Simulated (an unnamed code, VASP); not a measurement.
## Cross-check of KMnF3 between VASP and the unnamed code

One calculation is typed for both programs; each brings its own data sets. How far apart do they land? The cell is taken from a series of runs on this material, whose earlier steps may have relaxed, scaled, displaced or heated it; both programs get it as it stands.

Method: plane waves, with VASP 6.6.1 beside it; PBE0, in the unnamed code.

## 1. Starting point

It takes space group Pm-3m (No. 221, cubic). The conventional cell has a = 4.189 Å, b = 4.189 Å, c = 4.189 Å, α = 90.00°, β = 90.00°, γ = 90.00°. Nearest to K lie 12 F at 2.96 Å. Mn has 6 F at 2.09 Å nearest. Nearest to F lie 2 Mn at 2.09 Å and 4 K at 2.96 Å. Farther neighbours and most contacts between anions are not listed.

## 2. The unnamed code: single point, PBE0

The unnamed code runs on its default PAW (the set named soft_2) files.

With cell and atoms fixed, the geometry can't cause a difference; cores, projectors, grids and the points listed under the comparison can.

input.yaml

```yaml
crystal:
  lattice:
    - [4.1893, 0.0, 4.1893]
    - [0.0, 4.1893, 4.1893]
    - [0.0, 0.0, 8.3786]
  atoms:
    - { symbol: K, position: [0.5, 0.5, 0.75] }
    - { symbol: Mn, position: [0.0, 0.0, 0.0], spin: 4.49 }
    - { symbol: F, position: [0.5, 0.0, 0.75] }
    - { symbol: F, position: [0.0, 0.5, 0.75] }
    - { symbol: F, position: [0.0, 0.0, 0.25] }
    - { symbol: K, position: [0.5, 0.5, 0.25] }
    - { symbol: Mn, position: [0.0, 0.0, 0.5], spin: -4.49 }
    - { symbol: F, position: [0.5, 0.0, 0.25] }
    - { symbol: F, position: [0.0, 0.5, 0.25] }
    - { symbol: F, position: [0.0, 0.0, 0.75] }
kpoints:
  mp_grid: { grid: [4, 4, 4] }
  band_path:
    path:
      - [0.0, 0.0, 0.0]
      - [0.0, 0.5, 0.0]
      - [0.5, 0.5, 0.0]
      - [1.0, 1.0, 1.0]
      - [0.5, 0.5, 0.5]
    npoints: 1
hamiltonian:
  xc: pbe0
scf:
  occupations: { method: gaussian, width: 0.02 }
  n_extra_bands: 9
output:
  eigenvalues: true
  populations: true
magnetization:
  spin_polarized: true
```

Command:

```console
$ dft run input.yaml --threads 8 --pin off --max-ram 16384MiB --backend cpu --events-out ev --progress --plain --runs-dir out
```

Numbers of over 12 decimals in the logs are rounded to 6 here.

Output:

```text
scf.n_extra_bands = 9 over 45 filled bands (N_el = 90.0): the run solves 54 bands
Engine: dft, aarch64-unknown-linux-gnu
Pseudopotentials: kind: paw
Pseudopotential: K, paw, valence charge 9, recommended cutoff 420 eV (normal), K.paw
Pseudopotential: Mn, paw, valence charge 15, recommended cutoff 420 eV (normal), Mn.paw
Pseudopotential: F, paw, valence charge 7, recommended cutoff 420 eV (normal), F.paw
Functional definition: PBE0
  parameter a = 0.25
  parameter kappa = 0.804
  parameter beta = 0.066725
  exchange = (1 - a)*pbe_x(kappa = kappa, mu = beta*pi^2/3) + a*exact_x
  correlation = pbe_c(beta = beta)
Crystal: 10 atoms, lattice volume = 147.046 Å³
Basis set: ecut = 420 eV, 2891 PW (Γ)
Bands: 54, of which v1, the nominal top of the filled ones, is band 45 counted from 1 (44 counted from 0)
Symmetry: 48 space group operations
Space group: Fm-3m (ITA 225), of the structure as read, at distance tolerance 5.3e-5 Å
Magnetic group: BNS 225.121 (UNI 1623), of the structure as read, at distance tolerance 5.3e-5 Å
k-points: 8 of 64
Non-local potential: K, projectors of the file, l = 0: 3, l = 1: 2, l = 2: 2
Non-local potential: Mn, projectors of the file, l = 0: 3, l = 1: 2, l = 2: 3, l = 3: 1
Non-local potential: F, projectors of the file, l = 0: 2, l = 1: 2, l = 2: 1
PAW form: soft (Blöchl's): semilocal exchange-correlation on the pseudo side does not see the compensation charge
PAW frozen core: K, regenerated for the run's functional, and the local potential with it (the file was generated under x = pbe(κ = 0.804, μ = 0.219515), c = pbe(β = 0.066725))
PAW frozen core: Mn, regenerated for the run's functional, and the local potential with it (the file was generated under x = pbe(κ = 0.804, μ = 0.219515), c = pbe(β = 0.066725))
PAW frozen core: F, regenerated for the run's functional, and the local potential with it (the file was generated under x = pbe(κ = 0.804, μ = 0.219515), c = pbe(β = 0.066725))
PAW one-centre angular grid: K, 110 points (default); XC on 64 Gauss nodes
PAW one-centre angular grid: Mn, 590 points (default); XC on 64 Gauss nodes
PAW one-centre angular grid: F, 110 points (default); XC on 64 Gauss nodes
Initial density: superposition of atomic densities (chi_scale 0.1, normalization cell, long waves kept (reshape's long-wave potential 0.00 eV rms))
Starting moments: Σ|m| = 8.98 μB on 2 of 10 sites
Starting magnetic order: antiferromagnet; a translation exchanges its spin sublattices: spin-degenerate at every k-point
Initial wavefunctions: pseudopotential atomic-orbital guess
Functional: x = pbe(κ = 0.804, μ = 0.219515), c = pbe(β = 0.066725), warm-up for x = 0.75 pbe(κ = 0.804, μ = 0.219515) + 0.25 exact, c = pbe(β = 0.066725)
the translation (0, 0, 0.5) carries every atom to within crystal.symmetry.tolerance of an atom of its element with the starting moment reversed, but both spin channels are solved: under a hybrid functional one channel is solved only on norm-conserving pseudopotentials (hamiltonian.pseudopotentials.kind)
SCF iter   1: F=—  HF=-15775.085423 eV  |F-HF|=—  |Δ(HF+E_count)|=         —  Δρ=3.49e-1 (↑3.49e-1 ↓3.49e-1)  dr2=5.60e2  dr2_m=3.55e1  M=0.004 μB ∫|m|=1.413 μB  β_m=0.30  ethr=1.00e-1  ⟨swp⟩=6.4  Hψ=2548  notcnv=0
preconditioner: auto → none  [insulator: Δε(μ)=0.037 eV  Ē_g=11.246 eV  σ=0.020 eV  W_gap=0.75  n_scr=50 (ndim 8)  ℏωp=25.6 eV  f_vac=0.013  D(μ)=17.98/eV (n_scr^D=258)]
SCF iter   2: F=—  HF=-15849.892147 eV  |F-HF|=—  |Δ(HF+E_count)|=    7.48e1  Δρ=3.47e-1 (↑3.47e-1 ↓3.47e-1)  dr2=6.84e2  dr2_m=2.80e1  M=0.070 μB ∫|m|=0.328 μB  β_m=0.30  ethr=1.00e-1  ⟨swp⟩=7.8  Hψ=3298  notcnv=0
preconditioner: auto → Kerker (q_TF=auto, 2.514 Å⁻¹)  [metal: Δε(μ)=0.014 eV  Ē_g=14.492 eV  σ=0.020 eV  W_gap=0.38  n_scr=50 (ndim 8)  ℏωp=23.3 eV  f_vac=0.021  D(μ)=17.03/eV (n_scr^D=258)]
spin=Collinear: Kerker preconditioning applied to the charge; magnetization (m = ρ↑ − ρ↓) channel mixes plain (no charge-response kernel on spin).
SCF iter   3: F=—  HF=-15732.252809 eV  |F-HF|=—  |Δ(HF+E_count)|=    1.18e2  Δρ=9.67e-2 (↑9.54e-2 ↓9.67e-2)  dr2=1.86e1  dr2_m=7.38e0  M=-0.188 μB ∫|m|=8.631 μB  β_m=1.00  ethr=1.00e-1  ⟨swp⟩=6.6  Hψ=2455  notcnv=0
SCF iter   4: F=—  HF=-15729.917835 eV  |F-HF|=—  |Δ(HF+E_count)|=    2.33e0  Δρ=3.18e-2 (↑3.11e-2 ↓3.18e-2)  dr2=3.40e0  dr2_m=5.09e-1  M=0.000 μB ∫|m|=9.299 μB  β_m=1.00  ethr=2.07e-2  ⟨swp⟩=5.4  Hψ=1990  notcnv=0
SCF iter   5: F=—  HF=-15730.550146 eV  |F-HF|=—  |Δ(HF+E_count)|=   6.32e-1  Δρ=1.84e-2 (↑1.59e-2 ↓1.84e-2)  dr2=1.08e0  dr2_m=6.82e-2  M=0.000 μB ∫|m|=9.266 μB  β_m=0.30  ethr=3.78e-3  ⟨swp⟩=5.6  Hψ=2586  notcnv=0  defer=1
Mixer restart at iter 5: flushing history
[...]
SCF 1 stopped early in 11 iterations: F = -15732.435880 eV  dr2 = 1.28e-4
  greatest PAW one-centre occupation: 1.005 electrons in one spin orbital (limit 2), on the Mn atom at site 1 (counted from 0), in its partial waves of l = 1
Initial density: handed on by an earlier stage of this run
Starting moments: Σ|m| = 8.98 μB on 2 of 10 sites; this step starts from the density that it was given
Initial wavefunctions: those handed on with the density
Functional: x = 0.75 pbe(κ = 0.804, μ = 0.219515) + 0.25 exact, c = pbe(β = 0.066725)
Frozen-core exchange: fock
[...]
SCF iter   4: F=—  HF=-15735.874847 eV  |F-HF|=—  |Δ(HF+E_count)|=   4.78e-3  Δρ=1.21e-3 (↑1.21e-3 ↓1.19e-3)  dr2=3.43e-3  dr2_m=9.78e-4  M=0.000 μB ∫|m|=9.668 μB  β_m=0.56  ethr=1.43e-6  ⟨swp⟩=4.3  Hψ=2847  notcnv=0
SCF iter   5: F=—  HF=-15735.873857 eV  |F-HF|=—  |Δ(HF+E_count)|=   9.90e-4  Δρ=5.53e-4 (↑5.47e-4 ↓5.53e-4)  dr2=9.64e-4  dr2_m=9.41e-5  M=0.000 μB ∫|m|=9.666 μB  β_m=0.69  ethr=1.43e-6  ⟨swp⟩=4.0  Hψ=1765  notcnv=0  defer=2
iter 6 solved again at ethr=2.08e-9 eV; its pass at ethr=1.07e-6 eV (dr2=1.87e-6 eV) is discarded
SCF iter   6: F=-15735.873531 eV  HF=-15735.873531 eV  |F-HF|=3.38e-7  |Δ(HF+E_count)|=   3.26e-4  Δρ=6.43e-5 (↑6.43e-5 ↓4.96e-5)  dr2=1.67e-6  dr2_m=3.88e-6  M=0.000 μB ∫|m|=9.666 μB  ethr=2.08e-9  ⟨swp⟩=4.8  Hψ=4741  notcnv=0
eigensolver tolerance schedule: the retry pair's looser diagonalisation over-reported the residual by 0.17 of it (diagonalisation noise at 0.17 of the residual, at the tolerance the schedule requests for it); recorded, not acted on — ethr = c·dr2/N_el stays at c = 1.0e-1
SCF 2 stopped early in 6 iterations: F = -15735.873531 eV  dr2 = 1.67e-6
  greatest PAW one-centre occupation: 1.007 electrons in one spin orbital (limit 2), on the Mn atom at site 6 (counted from 0), in its partial waves of l = 1
hybrid outer 1: dexx = +1.002e-1 eV, tail = 2.57e-4 eV
Frozen-core exchange: fock
SCF iter   1: F=—  HF=-15735.873172 eV  |F-HF|=—  |Δ(HF+E_count)|=         —  Δρ=5.90e-5 (↑5.90e-5 ↓5.68e-5)  dr2=5.16e-6  dr2_m=1.27e-6  M=0.000 μB ∫|m|=9.665 μB  β_m=0.30  ethr=1.43e-6  ⟨swp⟩=5.1  Hψ=2057  notcnv=0
preconditioner: auto → none  [insulator: Δε(μ)=5.857 eV  Ē_g=17.758 eV  σ=0.020 eV  W_gap=1.00  n_scr=50 (ndim 8)  ℏωp=25.6 eV  f_vac=0.090  D(μ)=0.00/eV (n_scr^D=0)]
SCF iter   2: F=—  HF=-15735.873177 eV  |F-HF|=—  |Δ(HF+E_count)|=   4.93e-6  Δρ=4.31e-5 (↑4.31e-5 ↓4.12e-5)  dr2=2.31e-6  dr2_m=8.16e-7  M=0.000 μB ∫|m|=9.665 μB  β_m=0.56  ethr=5.46e-9  ⟨swp⟩=4.8  Hψ=2653  notcnv=0  defer=6
SCF iter   3: F=—  HF=-15735.873178 eV  |F-HF|=—  |Δ(HF+E_count)|=   8.81e-7  Δρ=2.29e-5 (↑2.29e-5 ↓2.17e-5)  dr2=1.58e-6  dr2_m=4.78e-8  M=0.000 μB ∫|m|=9.665 μB  β_m=0.49  ethr=2.55e-9  ⟨swp⟩=4.4  Hψ=2290  notcnv=0  defer=4
iter 4 solved again at ethr=1.29e-10 eV; its pass at ethr=1.73e-9 eV (dr2=1.16e-7 eV) is discarded
SCF iter   4: F=—  HF=-15735.873177 eV  |F-HF|=—  |Δ(HF+E_count)|=   7.99e-7  Δρ=7.11e-6 (↑7.11e-6 ↓6.74e-6)  dr2=1.16e-7  dr2_m=9.79e-9  M=0.000 μB ∫|m|=9.665 μB  β_m=0.65  ethr=1.29e-10  ⟨swp⟩=4.6  Hψ=3710  notcnv=0  defer=12
SCF iter   5: F=-15735.873177 eV  HF=-15735.873177 eV  |F-HF|=2.10e-8  |Δ(HF+E_count)|=   2.45e-8  Δρ=3.43e-6 (↑3.43e-6 ↓3.12e-6)  dr2=2.45e-8  dr2_m=4.32e-9  M=0.000 μB ∫|m|=9.665 μB  ethr=1.27e-10  ⟨swp⟩=4.3  Hψ=2385  notcnv=0  defer=10
SCF 3 converged in 5 iterations: F = -15735.873177 eV  dr2 = 2.45e-8
  greatest PAW one-centre occupation: 1.007 electrons in one spin orbital (limit 2), on the Mn atom at site 1 (counted from 0), in its partial waves of l = 1
hybrid outer 2: dexx = +4.523e-6 eV, tail = 3.43e-7 eV, Δε = 5.80e-3 eV (about 2.62e-4 eV left of the loop's levels)
NSCF: frozen V_eff on 5 k-points
the translation (0, 0, 0.5) carries every atom to within crystal.symmetry.tolerance of an atom of its element with the starting moment reversed, but both spin channels are solved: under a hybrid functional one channel is solved only inside an exchange loop, and this solve runs none
this state was not tested for a lower state beside it, because the functional holds exact exchange (a hybrid, or Hartree-Fock), whose exchange loop this test does not read (fock_operator); the stability check (scf.self_checks: high) cannot read this state: a pseudopotential is PAW: the check reads norm-conserving sets alone
hybrid SCF converged: 2 outer / 11 inner (+11 warm-up), last move |dexx| = 4.52e-6 eV, tail = 3.43e-7 eV
Magnetization: 0.0000 μB (45.0000 up, 45.0000 down)
Absolute magnetization: 9.6694 μB (∫|ρ↑−ρ↓|, with the PAW one-centre terms)
Spin contamination: 4.9721 ħ² per cell (⟨S²⟩ above its minimum at these occupations)
Per-site moments (μB) at R_I (Å): [(2.0417141629342064e-8, 1.221942), (4.236660, 0.864043), (-2.039497769842139e-7, 0.864043), (-2.0394977716293447e-7, 0.864043), (-2.0394977705704222e-7, 0.864043), (2.041714164968701e-8, 1.221942), (-4.236662, 0.864043), (-2.0394977697492198e-7, 0.864043), (-2.0394977716169682e-7, 0.864043), (-2.0394977651659873e-7, 0.864043)]
Free energy (F): -15735.873178 eV
Frozen-core exchange: fock
Harris-Foulkes:  -15735.873178 eV  (|F-HF|=2.10e-8)
Internal energy: -15735.873178 eV  (E = F + TS)
E sigma→0 (E₀):  -15735.873178 eV
Fermi energy:    6.981137 eV
--- Per-component energies (eV) ---
  E_band       = -1295.082852
  E_kinetic    = 2359.405699
  E_local      = -9932.022506  (includes V_loc(G=0)·N_el)
  E_nonlocal   = 977.055794
  E_hartree    = 3943.392082
  E_xc         = -748.802741
  E_vxc        = -945.900011  (∫ρ·V_xc dr)
  E_exx        = -381.144901  (= α·E_x^exact, valence–valence)
  E_paw        = -5237.553860  (= ΣΔE_a)
  E_vpaw       = -878.136031  (= ΣTr[D̂ρ^β])
  E_aug_tail   = 0.012265  (compensation charges beyond the density's cutoff)
  E_ewald      = -6715.378599
  E_core_change = -0.836411  (= ΣΔE_core)
  E_smearing   = -0.000000  (= −TS)
  E_closure    = -0.000000  (closes the sum)
  Σ components = -15735.873178   (vs F -15735.873178, Δ=1.82e-12)
--- Band table (eV; the first three rows and the last of 16) ---
  k-point 0 ↑: bands = [... 41 lower, 2.6976, 2.6976, 3.9535, 3.9535, 9.9101, 11.8521, 11.8521, 11.8521, ... 5 higher]
  k-point 1 ↑: bands = [... 41 lower, 2.7533, 2.7533, 4.0025, 4.0025, 10.6320, 11.8440, 11.8587, 11.8587, ... 5 higher]
  k-point 2 ↑: bands = [... 41 lower, 2.8012, 2.8012, 4.0519, 4.0519, 11.8515, 11.8649, 11.8649, 12.1172, ... 5 higher]
  k-point 7 ↓: bands = [... 41 lower, 2.7921, 2.8766, 3.7811, 4.0183, 11.9042, 11.9042, 11.9270, 12.1782, ... 5 higher]
--- Löwdin populations: 10 sites ---
  site symbol       q [e]    m [muB]
     0      K      8.1619     0.0000
     1     Mn     13.5385     4.7402
     2      F      7.7173    -0.0000
     3      F      7.7173    -0.0000
     4      F      7.7173    -0.0000
     5      K      8.1619     0.0000
     6     Mn     13.5385    -4.7402
     7      F      7.7173    -0.0000
     8      F      7.7173    -0.0000
     9      F      7.7173    -0.0000
  spilling = 0.003280 (of n_electrons = 90.000000)
```

Wall time 2.7 min (8 threads of Arm Neoverse N1, shared host); peak memory 2.3 GiB.

In the SCF lines HF is the Harris–Foulkes energy and dr2 the Hartree energy of the density residual, in eV; the loop may stop once dr2 is under the threshold and the program's other checks hold. Hψ counts applications of the Hamiltonian.

(Part 1 of 2 ends here.)

[Lines on the potential files, build, host, timing and source positions are cut from VASP's logs without a mark.]

[Logs are printed without paths, hosts, clocks, repeated set-up lines and the standing remarks that a program may print on its own settings, such as how far it seeks lower states.]

[Hosts, paths, dates, database ids (printed as entryN), source tags and the programs' standing remarks are cut or masked in the printed files.]

[VASP runs that did not converge can be left out without a line of their own.]
